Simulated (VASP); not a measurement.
# Driving VASP from ASE on Bismuth, part 2 of 3

Do ASE scripts that read Bismuth from different structure formats give one answer, and do several routes find one equilibrium volume? All runs use LDA. Left out of this account: 1 further run (fields: a reference on another mesh). The start is a cell from a database of measured crystal structures.

VASP 6.6.1; LDA; plane waves and PAW (Bi_d).

So far. Step 2 (Self-consistent run (LDA, through ASE)): The pressure is -1.82 GPa and the largest force 0.054 eV/Å, so the cell is not at a minimum at these settings. Step 3 (Self-consistent run (LDA, through ASE), try 2): The energy lies -15.02 meV an atom from the first script, since this cell and mesh sample the zone at other points.

### 4. Relaxing cell and atoms (LDA, through ASE)

System of this step: Bismuth. The structure is trigonal, space group R-3m (No. 166). Conventional cell: a = 4.546 Å, b = 4.546 Å, c = 11.862 Å, α = 90.00°, β = 90.00°, γ = 120.00°. Bi has 3 Bi at 3.07 Å nearest.

The start need not lie at this functional's minimum. ISIF = 3 frees volume, shape and positions, and EDIFFG sets the threshold on forces and stress at which the search stops.

run.py

```python
import numpy as np
from ase.calculators.vasp import Vasp
from ase.io import read

atoms = read('Bi.cif')

calc = Vasp(
    xc='lda',
    pp='LDA',
    prec='Accurate',
    encut=400,
    ediff=1e-06,
    nelm=100,
    ismear=-1,
    sigma=0.05,
    lreal=False,
    algo='Normal',
    nbands=21,
    lorbit=11,
    lwave=False,
    lcharg=False,
    kpar=2,
    ibrion=2,
    nsw=60,
    isif=3,
    ediffg=-0.01,
    pp_version='64',
    setups={'Bi': '_d'},
    kpts=(10, 10, 10),
    gamma=True,
    txt='vasp.out',
)
atoms.calc = calc

print("energy (eV):", round(atoms.get_potential_energy(), 6))
print("Fermi level (eV):", round(calc.get_fermi_level(), 4))
print("forces (eV/A):")
print(np.round(atoms.get_forces(), 4))
print("stress (GPa, Voigt, tension positive):", np.round(atoms.get_stress() * 160.21766, 3))
print("cell (A, degrees):", np.round(atoms.cell.cellpar(), 4))
print("volume (A^3):", round(atoms.get_volume(), 4))
print("positions:")
print(np.round(atoms.get_scaled_positions(), 5))
```

Bi.cif

```cif
data_Bi
_cell_length_a 4.74582146
_cell_length_b 4.74582146
_cell_length_c 4.74582146
_cell_angle_alpha 57.23338684
_cell_angle_beta 57.23338684
_cell_angle_gamma 57.23338684
_space_group_name_H-M_alt 'P1'
_space_group_name_Hall 'P 1'
_space_group_IT_number 1
loop_
_space_group_symop_operation_xyz
'x,y,z'
loop_
_atom_site_label
_atom_site_type_symbol
_atom_site_symmetry_multiplicity
_atom_site_Wyckoff_symbol
_atom_site_fract_x
_atom_site_fract_y
_atom_site_fract_z
_atom_site_occupancy
Bi1 Bi 1 a 0.2338900000 0.2338900000 0.2338900000 1
Bi2 Bi 1 a 0.7661100000 0.7661100000 0.7661100000 1
```

The projector-augmented-wave data sets are Bi_d (LDA family, release 64).

The run is started by

```sh
$ export ASE_VASP_COMMAND="mpirun -np 2 vasp_std"
$ python run.py
```

What it wrote:

```text
energy (eV): -9.130828
Fermi level (eV): 6.6053
forces (eV/A):
[[ 0.0048  0.0026  0.0018]
 [-0.0048 -0.0026 -0.0018]]
stress (GPa, Voigt, tension positive): [0.007 0.004 0.003 0.001 0.002 0.002]
cell (A, degrees): [ 4.6286  4.6286  4.6286 58.1467 58.1467 58.1467]
volume (A^3): 67.1396
positions:
[[0.23718 0.23718 0.23718]
 [0.76282 0.76282 0.76282]]
```

Run time: 3.8 min. Hardware: 2 MPI ranks of Intel Xeon Platinum 8259CL at 2.50GHz (Skylake/Cascade Lake), shared host; peak memory 0.44 GiB.

The INCAR that ASE wrote:

```
ENCUT = 400.000000
SIGMA = 0.050000
EDIFF = 1.00e-06
EDIFFG = -1.00e-02
ALGO = Normal
PREC = Accurate
IBRION = 2
ISIF = 3
ISMEAR = -1
KPAR = 2
LORBIT = 11
NBANDS = 21
NELM = 100
NSW = 60
LCHARG = .FALSE.
LWAVE = .FALSE.
LREAL = .FALSE.
```

The KPOINTS that ASE wrote:

```
KPOINTS created by Atomic Simulation Environment
0
Gamma
10 10 10
0 0 0
```

vasp.out:

```text
[... set-up lines as in an earlier step ...]
 entering main loop
       N       E                     dE             d eps       ncg     rms          rms(c)
DAV:   1     0.282410831178E+03    0.28241E+03   -0.14345E+04  4888   0.145E+03
DAV:   2     0.142785997462E+02   -0.26813E+03   -0.26268E+03  4972   0.402E+02
DAV:   3    -0.835014087273E+01   -0.22629E+02   -0.22417E+02  5793   0.139E+02
DAV:   4    -0.909924833668E+01   -0.74911E+00   -0.74875E+00  5904   0.285E+01
DAV:   5    -0.912963734067E+01   -0.30389E-01   -0.30389E-01  6839   0.498E+00    0.108E+00
DAV:   6    -0.911443884326E+01    0.15198E-01   -0.19417E-02  6490   0.152E+00    0.625E-01
DAV:   7    -0.910751841014E+01    0.69204E-02   -0.12474E-02  5966   0.122E+00    0.103E-01
DAV:   8    -0.910747598093E+01    0.42429E-04   -0.12409E-03  5552   0.415E-01    0.213E-02
DAV:   9    -0.910748400822E+01   -0.80273E-05   -0.55358E-05  7580   0.605E-02    0.874E-03
DAV:  10    -0.910748351287E+01    0.49535E-06   -0.32967E-06  4764   0.176E-02
   1 F= -.91074835E+01 E0= -.91066058E+01  d E =-.910748E+01
 curvature:   0.00 expect dE= 0.000E+00 dE for cont linesearch  0.000E+00
 trial: gam= 0.00000 g(F)=  0.280E-03 g(S)=  0.466E-01 ort = 0.000E+00 (trialstep = 0.100E+01)
 search vector abs. value=  0.469E-01
 bond charge predicted
       N       E                     dE             d eps       ncg     rms          rms(c)
DAV:   1    -0.104213852234E+02   -0.13139E+01   -0.32893E+01  5602   0.810E+01    0.599E+00
DAV:   2    -0.930177429853E+01    0.11196E+01   -0.21411E+00  5607   0.225E+01    0.234E+00
DAV:   3    -0.911569732111E+01    0.18608E+00   -0.78920E-01  6531   0.126E+01    0.236E-01
DAV:   4    -0.911705472980E+01   -0.13574E-02   -0.19632E-02  5247   0.125E+00    0.124E-01
DAV:   5    -0.911818597232E+01   -0.11312E-02   -0.40742E-03  5681   0.496E-01    0.726E-02
DAV:   6    -0.911820471579E+01   -0.18743E-04   -0.29341E-04  5946   0.135E-01    0.129E-02
DAV:   7    -0.911821710226E+01   -0.12386E-04   -0.52020E-05  5894   0.633E-02    0.423E-03
DAV:   8    -0.911821803925E+01   -0.93699E-06   -0.32831E-06  4648   0.146E-02
   2 F= -.91182180E+01 E0= -.91174401E+01  d E =-.107345E-01
[... from here on, the cycles between the ionic steps are left out ...]
   3 F= -.91230798E+01 E0= -.91222683E+01  d E =-.155963E-01
   4 F= -.91268439E+01 E0= -.91260041E+01  d E =-.376405E-02
   5 F= -.91308867E+01 E0= -.91299137E+01  d E =-.780691E-02
   6 F= -.91309281E+01 E0= -.91299734E+01  d E =-.784826E-02
   7 F= -.91312688E+01 E0= -.91303322E+01  d E =-.340783E-03
   8 F= -.91313112E+01 E0= -.91303710E+01  d E =-.383174E-03
   9 F= -.91316585E+01 E0= -.91307461E+01  d E =-.347274E-03
  10 F= -.91317131E+01 E0= -.91308110E+01  d E =-.401865E-03
  11 F= -.91317120E+01 E0= -.91308103E+01  d E =0.111546E-05
 trial-energy change:    0.000001  1 .order   -0.000028   -0.000111    0.000055
 step:   0.3444(harm=  0.5573)  dis= 0.00004  next Energy=    -9.131734 (dE=-0.208E-04)
 bond charge predicted
       N       E                     dE             d eps       ncg     rms          rms(c)
DAV:   1    -0.913246722557E+01   -0.75564E-03   -0.20821E-02  5697   0.212E+00    0.142E-01
DAV:   2    -0.913185409378E+01    0.61313E-03   -0.12702E-03  5592   0.554E-01    0.596E-02
DAV:   3    -0.913173006609E+01    0.12403E-03   -0.51268E-04  6627   0.322E-01    0.931E-03
DAV:   4    -0.913173001824E+01    0.47845E-07   -0.22426E-05  5337   0.506E-02    0.339E-03
DAV:   5    -0.913173007794E+01   -0.59699E-07   -0.27843E-06  3785   0.243E-02
  12 F= -.91317301E+01 E0= -.91308283E+01  d E =-.169806E-04
 curvature:  -0.13 expect dE=-0.459E-06 dE for cont linesearch -0.197E-07
 trial: gam=-0.02154 g(F)=  0.324E-05 g(S)=  0.343E-06 ort = 0.482E-05 (trialstep = 0.735E+00)
 search vector abs. value=  0.345E-05
 reached required accuracy - stopping structural energy minimisation
```

Parts of OUTCAR (step 4):

```text
  LATTYP: Found a trigonal (rhomboedric) cell.
 ALAT       =     4.7458214600
 COS(alpha) =     0.5412183115

The static configuration has the point symmetry D_3d.

 Found    116 irreducible k-points:

   NELECT =      30.0000    total number of electrons

 E-fermi :   6.6053

 k-point     1 :       0.0000    0.0000    0.0000
  band No.  band energies     occupation
    ...
     11      -6.7376      2.00000
     12      -0.6899      2.00000
     13       5.0925      2.00000
     14       5.3100      2.00000
     15       5.3100      2.00000
     16       9.4085      0.00000
     17       9.7106      0.00000
     18       9.7106      0.00000
     19      12.1855      0.00000
     20      12.3227      0.00000
    ...

 k-point     2 :       0.1000   -0.0000    0.0000
  band No.  band energies     occupation
    ...
     11      -6.6390      2.00000
     12      -0.9426      2.00000
     13       5.1395      2.00000
     14       5.3176      2.00000
     15       5.3527      2.00000
     16       9.1460      0.00000
     17       9.2743      0.00000
     18       9.4303      0.00000
     19      11.7724      0.00000
     20      12.1865      0.00000
    ...

  Total       -0.0027305     -0.0015210     -0.0012545     -0.0009396     -0.0003553     -0.0006511
  in kB       -0.0651598     -0.0362954     -0.0299363     -0.0224231     -0.0084777     -0.0155385
  external PRESSURE =      -0.0437972 kB  Pullay stress =       0.0000000 kB

  energy-cutoff  :      400.00
  volume of cell :       67.14
      direct lattice vectors                 reciprocal lattice vectors
     4.628367980 -0.036929150 -0.025590773     0.214449872 -0.136236778 -0.094407928
     2.473904441  3.911898609 -0.025590773     0.001505127  0.254060902 -0.094407928
     2.473904441  1.349751684  3.671753806     0.001505127  0.000821191  0.271033438

 POSITION                                       TOTAL-FORCE (eV/Angst)
 -----------------------------------------------------------------------------------
      2.27130      1.23921      0.85874         0.004830      0.002635      0.001826
      7.30488      3.98551      2.76184        -0.004830     -0.002635     -0.001826
 -----------------------------------------------------------------------------------
    total drift:                               -0.000000     -0.000000     -0.000000

  FREE ENERGIE OF THE ION-ELECTRON SYSTEM (eV)
  ---------------------------------------------------
  free  energy   TOTEN  =        -9.1317300779 eV

  energy  without entropy=       -9.1299265274  energy(sigma->0) =       -9.13082830

 reached required accuracy - stopping structural energy minimisation

 total charge
# of ion       s       p       d       tot
------------------------------------------
    1        1.533   1.380   9.914  12.827
    2        1.533   1.380   9.914  12.827
--------------------------------------------------
tot          3.066   2.759  19.828  25.653

[... 5 parts as in an earlier step ...]

[... 6 further parts left out ...]
```

CONTCAR:

```
Bi
   1.00000000000000
     4.6283679795060459   -0.0369291496300551   -0.0255907733707506
     2.4739044414183788    3.9118986094401413   -0.0255907733707507
     2.4739044414183780    1.3497516835234264    3.6717538058871937
  Bi
     2
Direct
     0.2371823894441830    0.2371823894441830    0.2371823894441830
     0.7628176105558170    0.7628176105558170    0.7628176105558170
```

The run keeps the 12 symmetry operations of its start, so it cannot find a distortion of lower symmetry.

Relaxation path:

| step | energy less that of the first step (eV) | largest force (eV/Å) | pressure (GPa) | volume (Å³) |
| --- | --- | --- | --- | --- |
| 1 | 0.0000 | 0.0538 | -1.82 | 70.77 |
| 2 | -0.0107 | 0.3075 | 1.20 | 66.74 |
| 3 | -0.0156 | 0.2163 | 0.04 | 68.13 |
| 4 | -0.0194 | 0.1506 | 0.05 | 67.84 |
| 5 | -0.0234 | 0.0225 | 0.12 | 67.00 |
| 6 | -0.0234 | 0.0036 | 0.15 | 67.08 |
| 7 | -0.0238 | 0.0282 | -0.27 | 67.47 |
| 8 | -0.0238 | 0.0193 | -0.19 | 67.36 |
| 9 | -0.0242 | 0.0053 | -0.10 | 67.26 |
| 10 | -0.0242 | 0.0025 | -0.10 | 67.21 |
| 11 | -0.0242 | 0.0080 | 0.04 | 67.05 |
| 12 | -0.0242 | 0.0058 | 0.00 | 67.14 |

| conventional cell, symmetrised | before | after | change |
| --- | --- | --- | --- |
| a (Å) | 4.546 | 4.498 | -1.0 % |
| b (Å) | 4.546 | 4.498 | -1.0 % |
| c (Å) | 11.862 | 11.494 | -3.1 % |
| volume (Å³/atom) | 35.38 | 33.57 | -5.1 % |

The atoms that moved most (Å, as changes of fractional coordinates times the final cell):

| atom | dx | dy | dz | length |
| --- | --- | --- | --- | --- |
| Bi1 | 0.032 | 0.017 | 0.012 | 0.038 |
| Bi2 | -0.032 | -0.017 | -0.012 | 0.038 |

The relaxed structure:

```xyz
2
Lattice="4.6284 -0.0369 -0.0256 2.4739 3.9119 -0.0256 2.4739 1.3498 3.6718" Properties=species:S:1:pos:R:3 pbc="T T T"
Bi    2.2713    1.2392    0.8587
Bi    7.3049    3.9855    2.7618
```

Numbers from this step:

| Quantity | Value |
| --- | --- |
| electrons | 30 |
| bands | 21 |
| irreducible k-points | 116 |
| free energy (TOTEN) | -9.132 eV |
| energy at zero smearing | -9.131 eV |
| Fermi energy | 6.605 eV |
| pressure | -0.004380 GPa |
| metallic | yes |
| SCF cycles over all ionic steps | 78 |

It ends with a largest force of 0.006 eV/Å and a pressure of 0.00 GPa.

### 5. Equation of state by an ASE loop (LDA)

An ASE loop scales the volume and fits the energies, which gives the bulk modulus from energies alone.

run.py

```python
import numpy as np
from ase.calculators.vasp import Vasp
from ase.io import read
from ase.eos import EquationOfState
from ase.units import GPa

atoms = read('Bi.cif')

calc = Vasp(
    xc='lda',
    pp='LDA',
    prec='Accurate',
    encut=400,
    ediff=1e-06,
    nelm=100,
    ismear=-1,
    sigma=0.05,
    lreal=False,
    algo='Normal',
    nbands=21,
    lorbit=11,
    lwave=False,
    lcharg=False,
    kpar=2,
    isif=2,
    pp_version='64',
    setups={'Bi': '_d'},
    kpts=(10, 10, 10),
    gamma=True,
    txt='vasp.out',
)
atoms.calc = calc

cell, volumes, energies = atoms.get_cell(), [], []
for x in [0.94, 0.96, 0.98, 1.0, 1.02, 1.04, 1.06]:
    atoms.set_cell(cell * x ** (1 / 3), scale_atoms=True)
    volumes.append(atoms.get_volume())
    energies.append(atoms.get_potential_energy())
    print(f"{x:.2f}  V = {volumes[-1]:.4f} A^3  E = {energies[-1]:.6f} eV")
v0, e0, b0 = EquationOfState(volumes, energies, eos="birchmurnaghan").fit()
print(f"V0 = {v0:.4f} A^3  E0 = {e0:.6f} eV  B0 = {b0 / GPa:.2f} GPa")
```

Bi.cif is that of step 4.

What it wrote:

```text
0.94  V = 66.5203 A^3  E = -9.112203 eV
0.96  V = 67.9356 A^3  E = -9.119923 eV
0.98  V = 69.3509 A^3  E = -9.117689 eV
1.00  V = 70.7662 A^3  E = -9.106606 eV
1.02  V = 72.1816 A^3  E = -9.087649 eV
1.04  V = 73.5969 A^3  E = -9.061660 eV
1.06  V = 75.0122 A^3  E = -9.029450 eV
V0 = 68.3043 A^3  E0 = -9.120253 eV  B0 = 52.67 GPa
```

It took 3.5 min on 2 MPI ranks; peak memory 0.41 GiB; 6.2 min of CPU time.

ASE turned this into the INCAR:

```
ENCUT = 400.000000
SIGMA = 0.050000
EDIFF = 1.00e-06
ALGO = Normal
PREC = Accurate
ISIF = 2
ISMEAR = -1
KPAR = 2
LORBIT = 11
NBANDS = 21
NELM = 100
LCHARG = .FALSE.
LWAVE = .FALSE.
LREAL = .FALSE.
```

The KPOINTS that ASE wrote:

```
KPOINTS created by Atomic Simulation Environment
0
Gamma
10 10 10
0 0 0
```

VASP's own log, vasp.out (the last of its runs):

```text
[banner, memory and clock lines left out]
running    2 mpi-ranks, on    1 nodes
 distrk:  each k-point on    1 cores,    2 groups
 distr:  one band on    1 cores,    1 groups

 POSCAR found type information on POSCAR Bi
 POSCAR found :  1 types and       2 ions
 LDA part: xc-table for (Slater(with rela. corr.)+CA(PZ))
 , standard interpolation
 POSCAR, INCAR and KPOINTS ok, starting setup
 FFT: planning ... GRIDC
 FFT: planning ... GRID_SOFT
 FFT: planning ... GRID
 WAVECAR not read
 WARNING: random wavefunctions but no delay for mixing, default for NELMDL
 entering main loop
       N       E                     dE             d eps       ncg     rms          rms(c)
DAV:   1     0.280735420430E+03    0.28074E+03   -0.14337E+04  4880   0.142E+03
DAV:   2     0.140944743476E+02   -0.26664E+03   -0.26101E+03  4972   0.398E+02
DAV:   3    -0.828203957011E+01   -0.22377E+02   -0.22131E+02  5808   0.138E+02
DAV:   4    -0.902157506947E+01   -0.73954E+00   -0.73920E+00  6011   0.284E+01
DAV:   5    -0.905074759851E+01   -0.29173E-01   -0.29172E-01  6757   0.484E+00    0.103E+00
DAV:   6    -0.903663474261E+01    0.14113E-01   -0.19532E-02  6505   0.151E+00    0.607E-01
DAV:   7    -0.903050340821E+01    0.61313E-02   -0.13400E-02  5816   0.125E+00    0.103E-01
DAV:   8    -0.903044549018E+01    0.57918E-04   -0.13800E-03  5597   0.456E-01    0.189E-02
DAV:   9    -0.903045392936E+01   -0.84392E-05   -0.59124E-05  7590   0.599E-02    0.994E-03
DAV:  10    -0.903045374431E+01    0.18505E-06   -0.29549E-06  4659   0.136E-02
   1 F= -.90304537E+01 E0= -.90294496E+01  d E =-.200822E-02
```

OUTCAR, selected parts (step 5):

```text
   ENCUT  =  400.0 eV  29.40 Ry    5.42 a.u.   7.89  7.89  7.89*2*pi/ulx,y,z

   NELECT =      30.0000    total number of electrons

 E-fermi :   5.3247

 k-point     1 :       0.0000    0.0000    0.0000
  band No.  band energies     occupation
    ...
     11      -7.3413      2.00000
     12      -2.3593      2.00000
     13       4.0051      2.00000
     14       4.2371      2.00000
     15       4.2371      2.00000
     16       7.7447      0.00000
     17       8.1654      0.00000
     18       8.1654      0.00000
     19      11.0149      0.00000
     20      11.1670      0.00000
    ...

  Total       -1.8189388     -1.9330879     -1.9582361      0.0886758      0.0335266      0.0614496
  in kB      -38.8505025    -41.2885996    -41.8257368      1.8940159      0.7160918      1.3124952
  external PRESSURE =     -40.6549463 kB  Pullay stress =       0.0000000 kB

 POSITION                                       TOTAL-FORCE (eV/Angst)
 -----------------------------------------------------------------------------------
      2.35684      1.28588      0.89108        -0.156654     -0.085470     -0.059228
      7.71986      4.21192      2.91874         0.156654      0.085470      0.059228
 -----------------------------------------------------------------------------------
    total drift:                                0.000000      0.000000      0.000000

  FREE ENERGIE OF THE ION-ELECTRON SYSTEM (eV)
  ---------------------------------------------------
  free  energy   TOTEN  =        -9.0304537443 eV

  energy  without entropy=       -9.0284455233  energy(sigma->0) =       -9.02944963

[... 3 parts as in an earlier step ...]

[... 13 further parts left out ...]
```

Numbers from this step:

| Quantity | Value |
| --- | --- |
| bulk modulus | 52.67 GPa |
| equilibrium volume of the fit | 34.15 Å³/atom |

The fitted volume lies +1.73 % from the relaxed one.

(Part 2 of 3 ends here.)

[Lines on the potential files, build, host, timing and source positions are cut from VASP's logs without a mark.]

[Logs are printed without paths, hosts, clocks, repeated set-up lines and the standing remarks that a program may print on its own settings, such as how far it seeks lower states.]

[Hosts, paths, dates, database ids (printed as entryN), source tags and the programs' standing remarks are cut or masked in the printed files.]

[A measured line is paired with the nearest computed mode of its activity, which favours agreement.]

[In band tables of VASP the shares of atoms and orbitals are scaled to a sum of 1 inside the atoms' spheres.]
